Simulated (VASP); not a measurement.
# BaIrO3 (P1) in VASP: notebook, part 2 of 2

VASP 6.6.1. The steps go on from the part before.

## (3) Electric field gradients, PBEsol

INCAR reads:

```
SYSTEM = BaIrO3
PREC = Accurate ; ENCUT = 520
EDIFF = 1E-8 ; ISMEAR = -1
SIGMA = 0.05 ; LREAL = .FALSE.
LASPH = .TRUE. ; NELM = 120
ALGO = Normal ; ISIF = 2
LWAVE = .FALSE. ; LCHARG = .FALSE.
GGA = PS ; LEFG = .TRUE.
NBANDS = 30 ; GGA_COMPAT = .FALSE.
```

KPOINTS reads:

```
Automatic mesh
0
G
  4 4 4
  0 0 0
```

POSCAR reads:

```
BaIrO3
1.0
    4.0942600000     -0.0140000000      0.0716700000
   -0.0140000000      4.0897100000     -0.0292000000
    0.0716700000     -0.0292000000      4.1197200000
Ba Ir O
1 1 3
Direct
    0.4924700000      0.4946800000      0.4944600000
    0.0078600000      0.0108600000      0.0063300000
    0.5125700000      0.9782700000      0.0102000000
    0.0118700000      0.4859900000      0.0025800000
    0.0032500000      0.9892900000      0.4948200000
```

Potentials or basis: VASP PAW PBE potentials, release 64 (Ba_sv, Ir_sv_GW, O).

Started as:

```console
$ cat potpaw_PBE.64/Ba_sv/POTCAR potpaw_PBE.64/Ir_sv_GW/POTCAR potpaw_PBE.64/O/POTCAR > POTCAR
$ mpirun -np 1 vasp_std > vasp.out
```

OUTCAR:

```text
SYSTEM = BaIrO3
   PREC = Accurate
   ENCUT = 520
   EDIFF = 1E-8
   ISMEAR = -1
   LREAL = .FALSE.
   LASPH = .TRUE.
   NELM = 120
   ISIF = 2
   GGA = PS

 ion  position               nearest neighbor table
   1  0.492  0.495  0.494-   4 2.82   3 2.83   5 2.86   5 2.87   4 2.87   3 2.88   3 2.89   4 2.89
                             5 2.90   5 2.95   3 3.02   4 3.04   2 3.47   2 3.47   2 3.47   2 3.53
   2  0.008  0.011  0.006-   4 1.94   5 2.02   3 2.03   3 2.07   5 2.11   4 2.15   1 3.47   1 3.47
                             1 3.47   1 3.53   1 3.57   1 3.59   1 3.65   1 3.67
   3  0.513  0.978  0.010-   2 2.03   2 2.07   1 2.83   1 2.88   1 2.89   1 3.02
   4  0.012  0.486  0.003-   2 1.94   2 2.15   1 2.82   1 2.87   1 2.89   1 3.04
   5  0.003  0.989  0.495-   2 2.02   2 2.11   1 2.86   1 2.87   1 2.90   1 2.95

  LATTYP: Found a triclinic cell.
 ALAT       =     4.1204468335
 B/A-ratio  =     1.3850082629
 C/A-ratio  =     1.7320906818
 COS(alpha) =     0.0021049529
 COS(beta)  =     0.5891837889
 COS(gamma) =     0.6969648267

  Lattice vectors:

 A1 = (  -0.0716700000,   0.0292000000,  -4.1197200000)
 A2 = (   4.0225900000,   0.0152000000,  -4.0480500000)
[... 1007 lines left out ...]
      0.03492      4.03141      2.00987         0.014163      0.079257      0.476842
 -----------------------------------------------------------------------------------
    total drift:                               -0.000108      0.000170      0.000455

  FREE ENERGIE OF THE ION-ELECTRON SYSTEM (eV)
  ---------------------------------------------------
  free  energy   TOTEN  =       -35.7650972830 eV

  energy  without entropy=      -35.7233289739  energy(sigma->0) =      -35.74421313

 Electric field gradients (V/A^2)
---------------------------------------------------------------------
 ion       V_xx      V_yy      V_zz      V_xy      V_xz      V_yz
---------------------------------------------------------------------
   1       3.375    -4.797     1.422    -5.613    20.110    -6.606
   2     -18.054     6.554    11.500    -1.907     5.025    -2.186
   3     141.077   -64.756   -76.320    -0.131     7.116    -0.391
   4     -69.583   138.664   -69.081    -0.091     1.478    -4.074
   5     -78.202   -68.625   146.827    -0.020     7.018    -5.298
---------------------------------------------------------------------

 Electric field gradients after diagonalization (V/A^2)
 (convention: |V_zz| > |V_xx| > |V_yy|)
----------------------------------------------------------------------
 ion       V_xx      V_yy      V_zz     asymmetry (V_yy - V_xx)/ V_zz
----------------------------------------------------------------------
   1     -17.809    -7.216    25.025       0.423
   2      13.250     5.726   -18.976       0.397
   3     -76.566   -64.744   141.309       0.084
   4     -70.863   -67.881   138.744       0.021
   5     -78.423   -68.752   147.175       0.066
----------------------------------------------------------------------

           NMR quadrupolar parameters

 Cq : quadrupolar parameter    Cq=e*Q*V_zz/h
 eta: asymmetry parameters     (V_yy - V_xx)/ V_zz
 Q  : nuclear electric quadrupole moment in mb (millibarn)
----------------------------------------------------------------------
 ion       Cq(MHz)       eta       Q (mb)
----------------------------------------------------------------------
   1       0.061       0.423       1.000
   2      -0.046       0.397       1.000
   3       0.342       0.084       1.000
   4       0.335       0.021       1.000
   5       0.356       0.066       1.000
----------------------------------------------------------------------
```

OSZICAR:

```text
N       E                     dE             d eps       ncg     rms          rms(c)
DAV:   1     0.336374059313E+03    0.33637E+03   -0.25911E+04  2168   0.146E+03
DAV:   2    -0.294378143798E+02   -0.36581E+03   -0.35564E+03  2742   0.381E+02
DAV:   3    -0.460318733420E+02   -0.16594E+02   -0.16285E+02  2706   0.806E+01
[... 11 lines left out ...]
DAV:  15    -0.357650971666E+02   -0.63245E-06   -0.62468E-06  2490   0.169E-02    0.181E-02
DAV:  16    -0.357650973901E+02   -0.22349E-06   -0.11384E-06  2536   0.766E-03    0.471E-03
DAV:  17    -0.357650973075E+02    0.82545E-07   -0.17101E-07  2510   0.259E-03    0.117E-03
DAV:  18    -0.357650972925E+02    0.15002E-07   -0.28652E-08  2052   0.107E-03    0.359E-04
DAV:  19    -0.357650972830E+02    0.95579E-08   -0.28439E-09  1242   0.441E-04
   1 F= -.35765097E+02 E0= -.35744213E+02  d E =-.417683E-01
```

stdout:

```text
POSCAR found type information on POSCAR BaIrO
 POSCAR found :  3 types and       5 ions
 scaLAPACK will be used
 -----------------------------------------------------------------------------
|                                                                             |
|                                                                             |
|     You enforced a specific xc type in the INCAR file but a different       |
|     I HOPE YOU KNOW WHAT YOU ARE DOING!                                     |
|                                                                             |
 -----------------------------------------------------------------------------

 LDA part: xc-table for (Slater+PW92), standard interpolation
 POSCAR, INCAR and KPOINTS ok, starting setup
 FFT: planning ... GRIDC
 FFT: planning ... GRID_SOFT
 FFT: planning ... GRID
 WAVECAR not read
 entering main loop
ion   1
     0.0000600     0.0797389     0.0976399     0.0031836    -0.2997126    -0.0291311
     0.0000826     0.0797389     0.0976399     0.0031836    -0.2997125    -0.0291311
     0.0001137     0.0797389     0.0976399     0.0031836    -0.2997125    -0.0291311
     0.0001566     0.0797389     0.0976399     0.0031836    -0.2997125    -0.0291311
[... 45 lines left out ...]
     0.0000293     0.0499885     4.8146344  -115.1696554    -6.4286688     4.4334746
     0.0000403     0.0499885     4.8146336  -115.1696358    -6.4286677     4.4334738
     0.0000555     0.0499885     4.8146322  -115.1696023    -6.4286658     4.4334726
     0.0000765     0.0499885     4.8146299  -115.1695461    -6.4286627     4.4334705
```

Run time: 98 s. Hardware: 1 thread of Intel Xeon Platinum 8259CL at 2.50GHz (Skylake/Cascade Lake), shared host; peak memory 0.23 GiB.

What came out:

| Quantity | Value |
| --- | --- |
| Free energy | -35.7651 eV |
| Pressure | -8.7 GPa |
| Largest force | 1.576 eV/Å |
| Band gap on the k mesh | zero (an odd number of electrons rules out a gap without spin polarisation) |
| Largest electric field gradient by atom | Ba +25.0; Ir -19.0; O +141.3, +138.7, +147.2 V/Å² |

Forces on the atoms (eV/Å):
```
Ba   0.220  0.158  0.123
Ir   0.011 -1.503 -0.471
O   -0.226  0.185 -0.093
O   -0.020  1.081 -0.035
O    0.014  0.079  0.477
```

Stress tensor (GPa, compression positive):
```
-9.38  0.54 -2.29
 0.54 -7.29  0.81
-2.29  0.81 -9.32
```

Levels at points of the mesh, in eV from the Fermi level:
| k point | band 21 | band 22 | band 23 | band 24 | band 25 | band 26 |
| --- | --- | --- | --- | --- | --- | --- |
| (0.00, 0.00, 0.00) | -2.39 | -1.97 | -1.84 | -0.45 | -0.20 | 3.29 |
| (0.50, 0.00, 0.00) | -2.15 | -0.36 | -0.12 | -0.09 | 1.79 | 5.15 |
| (0.00, 0.50, 0.00) | -2.57 | -0.47 | -0.05 | -0.02 | 1.90 | 5.16 |
| (0.50, 0.50, 0.00) | -0.19 | -0.13 | 0.19 | 0.46 | 5.08 | 5.74 |
| (0.00, 0.00, 0.50) | -2.06 | -0.28 | -0.12 | -0.11 | 1.84 | 5.04 |
| (0.50, 0.00, 0.50) | -0.21 | -0.19 | 0.18 | 0.50 | 5.05 | 5.63 |
| (0.00, 0.50, 0.50) | -0.23 | -0.11 | 0.20 | 0.57 | 5.09 | 5.70 |
| (0.50, 0.50, 0.50) | 0.58 | 0.59 | 0.61 | 4.29 | 4.46 | 4.73 |

Electric field gradients, principal values (V/Å²):
| atom | least | middle | greatest (by size) |
| --- | --- | --- | --- |
| 1 Ba | -7.216 | -17.809 | 25.025 |
| 2 Ir | 5.726 | 13.250 | -18.976 |
| 3 O | -64.744 | -76.566 | 141.309 |
| 4 O | -67.881 | -70.863 | 138.744 |
| 5 O | -68.752 | -78.423 | 147.175 |

Caveat: the k points lie up to 0.38 Å⁻¹ apart, too coarse for converged energies and pressures of a metal; without QUAD_EFG the Cq values of the log hold for a quadrupole moment of 1 mb, not for the nuclei; the PAW data sets were made with another functional, which shifts forces and pressure a little; spin-orbit coupling is left out, which moves the levels of the heavy elements; an odd number of electrons without spin polarisation forces a metal; a magnetic or distorted state may lie lower.
